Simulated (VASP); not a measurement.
# Sn8Ir7 (a cell with a defect) in VASP: notebook, part 2 of 2

VASP 6.6.1. The steps go on from the part before.

### Step 3. Single point, PBE

INCAR reads:

```
SYSTEM = Sn8Ir7
PREC = Accurate
ENCUT = 520
EDIFF = 1E-6
ISMEAR = 1
SIGMA = 0.15
LREAL = Auto
LASPH = .TRUE.
NELM = 80
ALGO = Fast
ISIF = 2
LWAVE = .FALSE.
LCHARG = .TRUE.
GGA = PE
LELF = .TRUE.
LVHAR = .TRUE.
NBANDS = 100
```

KPOINTS reads:

```
Automatic mesh
0
G
  2 2 3
  0 0 0
```

POSCAR reads:

```
Sn8Ir7
1.0
    7.9909565000     -0.0000000100      0.0000000000
   -3.9954782400      6.9203691000      0.0000000000
    0.0000000000      0.0000000000      5.5776073200
Sn Ir
8 7
Direct
    0.1666835506      0.3331180705      0.2506262847
    0.3451083987      0.1547014311      0.7504217776
    0.1334005785      0.8164830401      0.2502583850
    0.3450916101      0.6899306864      0.7510430118
    0.6833372646      0.3664238092      0.2509070502
    0.8098535029      0.1547096683      0.7501501558
    0.6833301508      0.8164761048      0.2504547057
    0.8333524938      0.6664510146      0.7506069825
    0.0027538680      0.0053971110     -0.0069710895
    0.0027966601      0.0052111382      0.5078930512
    0.0025614672      0.4968012472     -0.0068337547
    0.0029980490      0.4972611938      0.5080147880
    0.5000264202     -0.0002001331      0.2505423777
    0.4945270339      0.4968852030     -0.0067779960
    0.4944775992      0.4971737714      0.5080753874
```

Potentials or basis: VASP PAW PBE potentials, release 64 (Sn_d, Ir).

Command:

```
$ cat potpaw_PBE.64/Sn_d/POTCAR potpaw_PBE.64/Ir/POTCAR > POTCAR
$ mpirun -np 1 vasp_std > vasp.out
```

OUTCAR:

```text
SYSTEM = Sn8Ir7
   PREC = Accurate
   ENCUT = 520
   EDIFF = 1E-6
   ISMEAR = 1
   LREAL = Auto
   LASPH = .TRUE.
   NELM = 80
   ISIF = 2
   GGA = PE

 ion  position               nearest neighbor table
   1  0.167  0.333  0.251-  15 2.68   9 2.68  12 2.68  11 2.68  10 2.68  14 2.68   6 3.72   4 3.72
                             2 3.72   2 3.73   4 3.73   6 3.73
   2  0.345  0.155  0.750-  14 2.73  10 2.73  15 2.73   9 2.73  13 3.52  13 3.52   5 3.65   3 3.66
                             3 3.66   5 3.66   6 3.71   4 3.71   1 3.72   1 3.73
   3  0.133  0.816  0.250-  13 2.54  12 2.65  10 2.65   9 2.65  11 2.65   8 3.48   8 3.48   5 3.60
                             7 3.60   4 3.65   2 3.66   2 3.66   4 3.66
   4  0.345  0.690  0.751-  12 2.73  14 2.73  15 2.73  11 2.73  13 3.52  13 3.52   3 3.65   7 3.65
                             7 3.66   3 3.66   2 3.71   6 3.71   1 3.72   1 3.73
   5  0.683  0.366  0.251-  13 2.54  11 2.65  14 2.65  15 2.65  12 2.65   8 3.48   8 3.48   7 3.60
                             3 3.60   6 3.65   2 3.65   2 3.66   6 3.66
   6  0.810  0.155  0.750-  11 2.73  10 2.73   9 2.73  12 2.73  13 3.52  13 3.52   5 3.65   7 3.66
                             7 3.66   5 3.66   2 3.71   4 3.71   1 3.72   1 3.73
   7  0.683  0.816  0.250-  13 2.54  15 2.65   9 2.65  10 2.65  14 2.65   8 3.48   8 3.48   5 3.60
                             3 3.60   4 3.65   6 3.66   6 3.66   4 3.66
   8  0.833  0.666  0.751-  10 2.71  12 2.71  14 2.71  11 2.71  15 2.71   9 2.71   3 3.48   5 3.48
                             7 3.48   7 3.48   5 3.48   3 3.48
   9  0.003  0.005  0.993-   7 2.65   3 2.65   1 2.68  10 2.71   8 2.71   6 2.73   2 2.73  10 2.87

  10  0.003  0.005  0.508-   3 2.65   7 2.65   1 2.68   9 2.71   8 2.71   2 2.73   6 2.73   9 2.87

  11  0.003  0.497  0.993-   5 2.65   3 2.65   1 2.68  12 2.71   8 2.71   6 2.73   4 2.73  12 2.87

  12  0.003  0.497  0.508-   3 2.65   5 2.65   1 2.68  11 2.71   8 2.71   4 2.73   6 2.73  11 2.87

  13  0.500  1.000  0.251-   5 2.54   3 2.54   7 2.54   4 3.52   6 3.52   2 3.52   2 3.52   6 3.52
                             4 3.52
  14  0.495  0.497  0.993-   5 2.65   7 2.65   1 2.68  15 2.71   8 2.71   2 2.73   4 2.73  15 2.87

[... 192 lines left out ...]
  ext. energy  EPLUGINS =         0.00000000
  ---------------------------------------------------
  free energy    TOTEN  =       -93.29666439 eV

  energy without entropy =      -93.28536086  energy(sigma->0) =      -93.29289655

 E-fermi :   8.4338     XC(G=0): -11.5535

 val. band max:        8.4163330491   @ k =   0.5000   0.5000   0.3333
 cond. band min:       8.5888466036   @ k =   0.5000   0.5000   0.0000
 fundamental gap:      0.1725135545
 Fermi energy:         8.4337682169

 k-point     1 :       0.0000    0.0000    0.0000
  band No.  band energies     occupation
      1     -12.9500      2.00000
      2     -12.9498      2.00000
      3     -12.9434      2.00000
      4     -12.9433      2.00000
      5     -12.9396      2.00000
      6     -12.9395      2.00000
[... 805 lines left out ...]
     98      11.1006     -0.00000
     99      11.1444     -0.00000
 [bands above 99 left out]

------------------------ aborting loop because EDIFF is reached ----------------------------------------

  FORCE on cell =-STRESS in cart. coord.  units (eV):
  Direction    XX          YY          ZZ          XY          YZ          ZX
  --------------------------------------------------------------------------------------
  -------------------------------------------------------------------------------------
  Total       11.5870874     11.5839206      7.0286629     -0.0012176     -0.0074764     -0.0127618
  in kB       60.1878603     60.1714108     36.5096223     -0.0063245     -0.0388354     -0.0662898
  external PRESSURE =      52.2896311 kB  Pullay stress =       0.0000000 kB

 VOLUME and BASIS-vectors are now :
 -----------------------------------------------------------------------------
  energy-cutoff  :      520.00
  volume of cell :      308.44
      direct lattice vectors                 reciprocal lattice vectors
     7.990956500 -0.000000010  0.000000000     0.125141465  0.072250481  0.000000000
    -3.995478240  6.920369100  0.000000000     0.000000000  0.144500963  0.000000000
     0.000000000  0.000000000  5.577607320     0.000000000  0.000000000  0.179288348

 POSITION                                       TOTAL-FORCE (eV/Angst)
 -----------------------------------------------------------------------------------
      0.00100      2.30530      1.39790        -0.000611      0.002518      0.007982
      2.13964      1.07059      4.18556         0.007251     -0.006878     -0.005794
     -2.19624      5.65036      1.39584        -0.002578      0.002123      0.007151
      0.00101      4.77457      4.18902         0.001741      0.013341     -0.005509
      3.99648      2.53579      1.39946        -0.000566     -0.001317      0.007338
      5.85336      1.07065      4.18404        -0.009127     -0.011087     -0.003763
      2.19825      5.65032      1.39694        -0.000137      0.002113      0.009289
      3.99649      4.61209      4.18659        -0.001814      0.001801      0.008993
      0.00044      0.03735      5.53873         0.000325      0.006119      0.010920
      0.00153      0.03606      2.83283         0.001537      0.005099     -0.017456
     -1.96449      3.43805      5.53949         0.004654     -0.005061      0.010353
     -1.96284      3.44123      2.83351         0.007104     -0.001379     -0.018201
      0.00101      6.91898      1.39743         0.000933     -0.000486     -0.002846
      1.96645      3.43863      5.53980        -0.003589     -0.004579      0.009615
      1.96490      3.44063      2.83384        -0.005121     -0.002327     -0.018072
 -----------------------------------------------------------------------------------
    total drift:                               -0.011027      0.004191      0.058267

  FREE ENERGIE OF THE ION-ELECTRON SYSTEM (eV)
  ---------------------------------------------------
  free  energy   TOTEN  =       -93.2966643880 eV

  energy  without entropy=      -93.2853608642  energy(sigma->0) =      -93.29289655
```

OSZICAR:

```text
N       E                     dE             d eps       ncg     rms          rms(c)
DAV:   1     0.268671021973E+04    0.26867E+04   -0.74458E+04  1672   0.264E+03
DAV:   2     0.460964708970E+03   -0.22257E+04   -0.21956E+04  1600   0.834E+02
DAV:   3    -0.369162668162E+02   -0.49788E+03   -0.47100E+03  1600   0.303E+02
DAV:   4    -0.929434482245E+02   -0.56027E+02   -0.51874E+02  1944   0.993E+01
DAV:   5    -0.953032939838E+02   -0.23598E+01   -0.23271E+01  1848   0.206E+01    0.245E+01
RMM:   6    -0.937021414006E+02    0.16012E+01   -0.29825E+00  1912   0.816E+00    0.103E+01
RMM:   7    -0.934499669960E+02    0.25217E+00   -0.22321E+00  2076   0.536E+00    0.404E+00
RMM:   8    -0.933183240674E+02    0.13164E+00   -0.83959E-01  2349   0.347E+00    0.197E+00
RMM:   9    -0.933004897330E+02    0.17834E-01   -0.19090E-01  2550   0.130E+00    0.646E-01
RMM:  10    -0.932957918405E+02    0.46979E-02   -0.36744E-02  2414   0.715E-01    0.329E-01
RMM:  11    -0.932965212057E+02   -0.72937E-03   -0.10073E-02  2763   0.348E-01    0.112E-01
RMM:  12    -0.932966515763E+02   -0.13037E-03   -0.18238E-03  2702   0.129E-01    0.721E-02
RMM:  13    -0.932966524429E+02   -0.86664E-06   -0.35630E-04  2640   0.627E-02    0.291E-02
RMM:  14    -0.932966654331E+02   -0.12990E-04   -0.90385E-05  2565   0.320E-02    0.759E-03
RMM:  15    -0.932966643095E+02    0.11236E-05   -0.28714E-05  2434   0.169E-02    0.389E-03
RMM:  16    -0.932966643880E+02   -0.78486E-07   -0.54129E-06  1626   0.802E-03
   1 F= -.93296664E+02 E0= -.93292897E+02  d E =-.113035E-01
```

stdout:

```text
POSCAR found type information on POSCAR SnIr
 POSCAR found :  2 types and      15 ions
 scaLAPACK will be used
 LDA part: xc-table for (Slater+PW92), standard interpolation
 POSCAR, INCAR and KPOINTS ok, starting setup
 FFT: planning ... GRIDC
 FFT: planning ... GRID_SOFT
 FFT: planning ... GRID
 WAVECAR not read
 entering main loop
```

Wall time 21 min (1 thread of Intel Xeon Platinum 8375C at 2.90GHz (Ice Lake), shared host); peak memory 0.46 GiB.

What came out:

```
Free energy            : -93.2967 eV
Pressure               : 5.2 GPa
Largest force          : 0.020 eV/Å
Band gap on the k mesh : none (metal or under the smearing width)
```

Forces in eV/Å, atoms in the order of the input:
```
Sn  -0.001  0.003  0.008
Sn   0.007 -0.007 -0.006
Sn  -0.003  0.002  0.007
Sn   0.002  0.013 -0.006
Sn  -0.001 -0.001  0.007
Sn  -0.009 -0.011 -0.004
Sn   0.000  0.002  0.009
Sn  -0.002  0.002  0.009
Ir   0.000  0.006  0.011
Ir   0.002  0.005 -0.017
Ir   0.005 -0.005  0.010
Ir   0.007 -0.001 -0.018
Ir   0.001  0.000 -0.003
Ir  -0.004 -0.005  0.010
Ir  -0.005 -0.002 -0.018
```

Caveat: the k mesh is coarse (spacing up to 0.45 Å⁻¹), so the values aren't converged. The run has no spin-orbit coupling, so splittings on Ir are missing.

### Step 4. Single point, PBE

INCAR reads:

```
SYSTEM = Sn8Ir7
ALGO = Fast
EDIFF = 1E-6
ENCUT = 520
GGA = PE
ISIF = 2
ISMEAR = 1
LASPH = .TRUE.
LCHARG = .TRUE.
LELF = .TRUE.
LREAL = Auto
LVHAR = .TRUE.
LWAVE = .FALSE.
NBANDS = 100
NELM = 100
PREC = Accurate
SIGMA = 0.15
```

KPOINTS reads:

```
k-points
0
G
  2 2 3
  0 0 0
```

POSCAR reads:

```
Sn8Ir7
1.0
    7.9909565000     -0.0000000100      0.0000000000
   -3.9954782400      6.9203691000      0.0000000000
    0.0000000000      0.0000000000      5.5776073200
Sn Ir
8 7
Direct
    0.1666140659      0.3332549129      0.2543167560
    0.3351767052      0.1648449652      0.7497449641
    0.1701740230      0.8350905737      0.2504853640
    0.3350310917      0.6700954727      0.7501415499
    0.6648395987      0.3296850173      0.2507906921
    0.8297014200      0.1648776231      0.7498514614
    0.6648986838      0.8351069030      0.2503616551
    0.8332685943      0.6665762970      0.7462508135
    0.0000193911      0.0000232647      0.0001497058
   -0.0000991534     -0.0000986942      0.5002636148
   -0.0001419216      0.4998805627      0.0002895507
    0.0000793666      0.5000483283      0.5002354666
    0.4999256325     -0.0002410269      0.5002114419
    0.4999656179      0.4998461722      0.0002667811
    0.4999723688      0.5000749172      0.5002014018
```

Command:

```
$ cat potpaw_PBE.64/Sn_d/POTCAR potpaw_PBE.64/Ir/POTCAR > POTCAR
$ mpirun -np 1 vasp_std > vasp.out
```

It took 14 min on 1 thread of Intel Xeon Platinum 8375C at 2.90GHz (Ice Lake), shared host; peak memory 0.46 GiB.

It converged, with:

- Free energy: -95.6623 eV
- Pressure: 2.9 GPa
- Largest force: 0.025 eV/Å
- Band gap on the k mesh: none (metal or under the smearing width)

Forces on the atoms (eV/Å):
```
Sn   0.000  0.000  0.019
Sn   0.009 -0.006 -0.022
Sn   0.011  0.009  0.018
Sn   0.001  0.013 -0.020
Sn  -0.001 -0.015  0.016
Sn  -0.011 -0.005 -0.021
Sn  -0.010  0.005  0.020
Sn   0.000 -0.002 -0.006
Ir   0.001  0.000 -0.001
Ir   0.001  0.001 -0.001
Ir   0.001  0.000 -0.001
Ir  -0.002  0.000 -0.001
Ir  -0.002  0.001  0.000
Ir   0.000  0.000 -0.001
Ir   0.000  0.000  0.000
```

Stress tensor (GPa, compression positive):
```
1.63 0.00 0.00
0.00 1.63 0.00
0.00 0.00 5.37
```

Levels at points of the mesh, in eV from the Fermi level:
| k point | band 84 | band 85 | band 86 | band 87 | band 88 | band 89 | band 90 | band 91 | band 92 | band 93 |
| --- | --- | --- | --- | --- | --- | --- | --- | --- | --- | --- |
| (0.00, 0.00, 0.00) | -0.65 | -0.58 | -0.58 | -0.57 | -0.38 | -0.35 | -0.35 | -0.30 | -0.30 | 1.93 |
| (0.50, 0.00, 0.00) | -0.51 | -0.47 | -0.45 | -0.36 | -0.13 | 0.03 | 0.42 | 1.11 | 1.24 | 1.61 |
| (0.00, 0.50, 0.00) | -0.51 | -0.47 | -0.45 | -0.36 | -0.13 | 0.03 | 0.42 | 1.11 | 1.24 | 1.61 |
| (0.50, 0.50, 0.00) | -0.51 | -0.47 | -0.45 | -0.36 | -0.13 | 0.03 | 0.42 | 1.11 | 1.24 | 1.61 |

Caveat: the k mesh is coarse (spacing up to 0.45 Å⁻¹), so the values aren't converged.

### Step 5. Single point, PBE

INCAR reads:

```
  PREC = Accurate
  ENCUT = 520
  EDIFF = 1E-7
  ISMEAR = 1
  SIGMA = 0.15
  LREAL = Auto
  LASPH = T
  NELM = 80
  ALGO = Fast
  ISIF = 2
  LWAVE = F
  LCHARG = F
  GGA = PE
  NBANDS = 100
```

KPOINTS reads:

```
regular mesh
0
Gamma
  2 2 3
```

POSCAR reads:

```
Sn8Ir7
1.0
    7.9909565000     -0.0000000100      0.0000000000
   -3.9954782400      6.9203691000      0.0000000000
    0.0000000000      0.0000000000      5.5776073200
Sn Ir
8 7
Direct
    0.1667202605      0.3330533341      0.2433749675
    0.3442263200      0.1555081800      0.7562620956
    0.1439036781      0.8216340659      0.2547721484
    0.3442182868      0.6880593989      0.7567485048
    0.6781308103      0.3558865100      0.2553351138
    0.8116672410      0.1555167062      0.7560480253
    0.6781103876      0.8216201946      0.2549426516
    0.8333872297      0.6663848332      0.7468967894
    0.0014484965      0.0026356976     -0.0072597438
    0.0035536849      0.0066175661      0.5054826986
    0.0012880493      0.4980952533     -0.0071566530
    0.0037156582      0.4964025691      0.5056008496
    0.5001098055     -0.0002060577      0.1162500267
    0.4972176303      0.4981647590     -0.0071168510
    0.4930377363      0.4963295968      0.5056555326
```

Command:

```
$ cat potpaw_PBE.64/Sn_d/POTCAR potpaw_PBE.64/Ir/POTCAR > POTCAR
$ mpirun -np 1 vasp_std > vasp.out
```

Wall time 5.6 min (1 thread of Intel Xeon 6975P-C (Granite Rapids), shared host); peak memory 0.46 GiB.

It converged, with:

```
Free energy            : -94.5801 eV
Pressure               : 3.7 GPa
Largest force          : 2.478 eV/Å
Band gap on the k mesh : none (metal or under the smearing width)
```

Forces in eV/Å, atoms in the order of the input:
```
Sn  -0.003  0.004  0.015
Sn  -0.037  0.023  0.267
Sn   0.210  0.122  0.252
Sn   0.003 -0.048  0.260
Sn  -0.001 -0.245  0.245
Sn   0.037  0.021  0.269
Sn  -0.209  0.122  0.249
Sn   0.000 -0.001  0.100
Ir   0.000 -0.069  0.163
Ir   0.000  0.043  0.112
Ir  -0.060  0.035  0.162
Ir   0.037 -0.021  0.112
Ir   0.000  0.002 -2.478
Ir   0.060  0.034  0.161
Ir  -0.037 -0.022  0.112
```

Stress tensor (GPa, compression positive):
```
3.19 0.00 0.00
0.00 3.20 0.00
0.00 0.00 4.59
```

Levels at points of the mesh, in eV from the Fermi level:
| k point | band 85 | band 86 | band 87 | band 88 | band 89 | band 90 | band 91 | band 92 |
| --- | --- | --- | --- | --- | --- | --- | --- | --- |
| (0.00, 0.00, 0.00) | -0.50 | -0.48 | -0.41 | -0.41 | -0.38 | -0.33 | -0.33 | -0.24 |
| (0.50, 0.00, 0.00) | -0.53 | -0.47 | -0.42 | -0.11 | 0.09 | 0.43 | 1.15 | 1.33 |
| (0.00, 0.50, 0.00) | -0.53 | -0.47 | -0.42 | -0.11 | 0.09 | 0.43 | 1.15 | 1.33 |
| (0.50, 0.50, 0.00) | -0.53 | -0.47 | -0.42 | -0.11 | 0.09 | 0.43 | 1.15 | 1.33 |

Caveat: the k mesh is coarse (spacing up to 0.45 Å⁻¹), so the values aren't converged.

### Step 6. Single point, PBE

INCAR reads:

```
  PREC = Accurate
  ENCUT = 520
  EDIFF = 1E-6
  ISMEAR = 1
  SIGMA = 0.15
  LREAL = Auto
  LASPH = True
  NELM = 80
  ALGO = Fast
  ISIF = 2
  LWAVE = False
  LCHARG = False
  GGA = PE
  NBANDS = 100
```

KPOINTS is that of step 5.

POSCAR reads:

```
Sn8Ir7
1.0
    7.9909565000     -0.0000000100      0.0000000000
   -3.9954782400      6.9203691000      0.0000000000
    0.0000000000      0.0000000000      5.5776073200
Sn Ir
8 7
Direct
    0.1666823545      0.3329685120      0.2474835392
    0.3351057173      0.1642494767      0.7509614356
    0.1705168686      0.8348209349      0.2500285373
    0.3351819721      0.6700388283      0.7512334160
    0.6649942800      0.3296374765      0.2506913663
    0.8300385993      0.1646046608      0.7505879779
    0.6647866879      0.8345502853      0.2504459206
    0.8333561917      0.6662727004      0.7554838048
    0.0000684179     -0.0001322184      0.0009790937
   -0.0000100800     -0.0007837732      0.5008090100
    0.0000223811      0.4993386841      0.0009477182
    0.0001251023      0.5000389358      0.5009253681
    0.5004762729     -0.0000492741      0.0007741671
    0.4996781240      0.4993112297      0.0008261607
    0.5001494073      0.4997156879      0.5010840383
```

Potentials or basis: VASP PAW PBE potentials, release 64 (Sn_d, Ir).

Command:

```
$ cat potpaw_PBE.64/Sn_d/POTCAR potpaw_PBE.64/Ir/POTCAR > POTCAR
$ mpirun -np 1 vasp_std > vasp.out
```

Wall time 9.3 min (1 thread of Intel Xeon 6975P-C (Granite Rapids), shared host); peak memory 0.46 GiB.

It converged, with:

```
Free energy            : -95.6623 eV
Pressure               : 2.9 GPa
Largest force          : 0.027 eV/Å
Band gap on the k mesh : none (metal or under the smearing width)
```

Forces on the atoms (eV/Å):
```
Sn   0.000 -0.003 -0.020
Sn   0.006 -0.005  0.022
Sn   0.013  0.004 -0.017
Sn   0.006  0.013  0.022
Sn   0.001 -0.018 -0.018
Sn  -0.005 -0.007  0.022
Sn  -0.007  0.004 -0.016
Sn  -0.004  0.006  0.021
Ir  -0.003 -0.001 -0.003
Ir  -0.002  0.003 -0.002
Ir  -0.003  0.001 -0.003
Ir   0.001 -0.001 -0.002
Ir  -0.001  0.001 -0.003
Ir   0.000  0.003 -0.001
Ir  -0.002  0.001 -0.002
```

Stress tensor (GPa, compression positive):
```
1.61 0.00 0.00
0.00 1.62 0.00
0.00 0.00 5.37
```

Levels at points of the mesh, in eV from the Fermi level:
| k point | band 86 | band 87 | band 88 | band 89 | band 90 | band 91 |
| --- | --- | --- | --- | --- | --- | --- |
| (0.00, 0.00, 0.00) | -0.58 | -0.57 | -0.38 | -0.35 | -0.35 | -0.30 |
| (0.50, 0.00, 0.00) | -0.45 | -0.36 | -0.13 | 0.03 | 0.42 | 1.11 |
| (0.00, 0.50, 0.00) | -0.45 | -0.36 | -0.13 | 0.03 | 0.42 | 1.11 |
| (0.50, 0.50, 0.00) | -0.45 | -0.36 | -0.13 | 0.03 | 0.42 | 1.11 |

Caveat: the k mesh is coarse (spacing up to 0.45 Å⁻¹), so the values aren't converged. Spin-orbit coupling is left out, which matters for the levels of Ir.
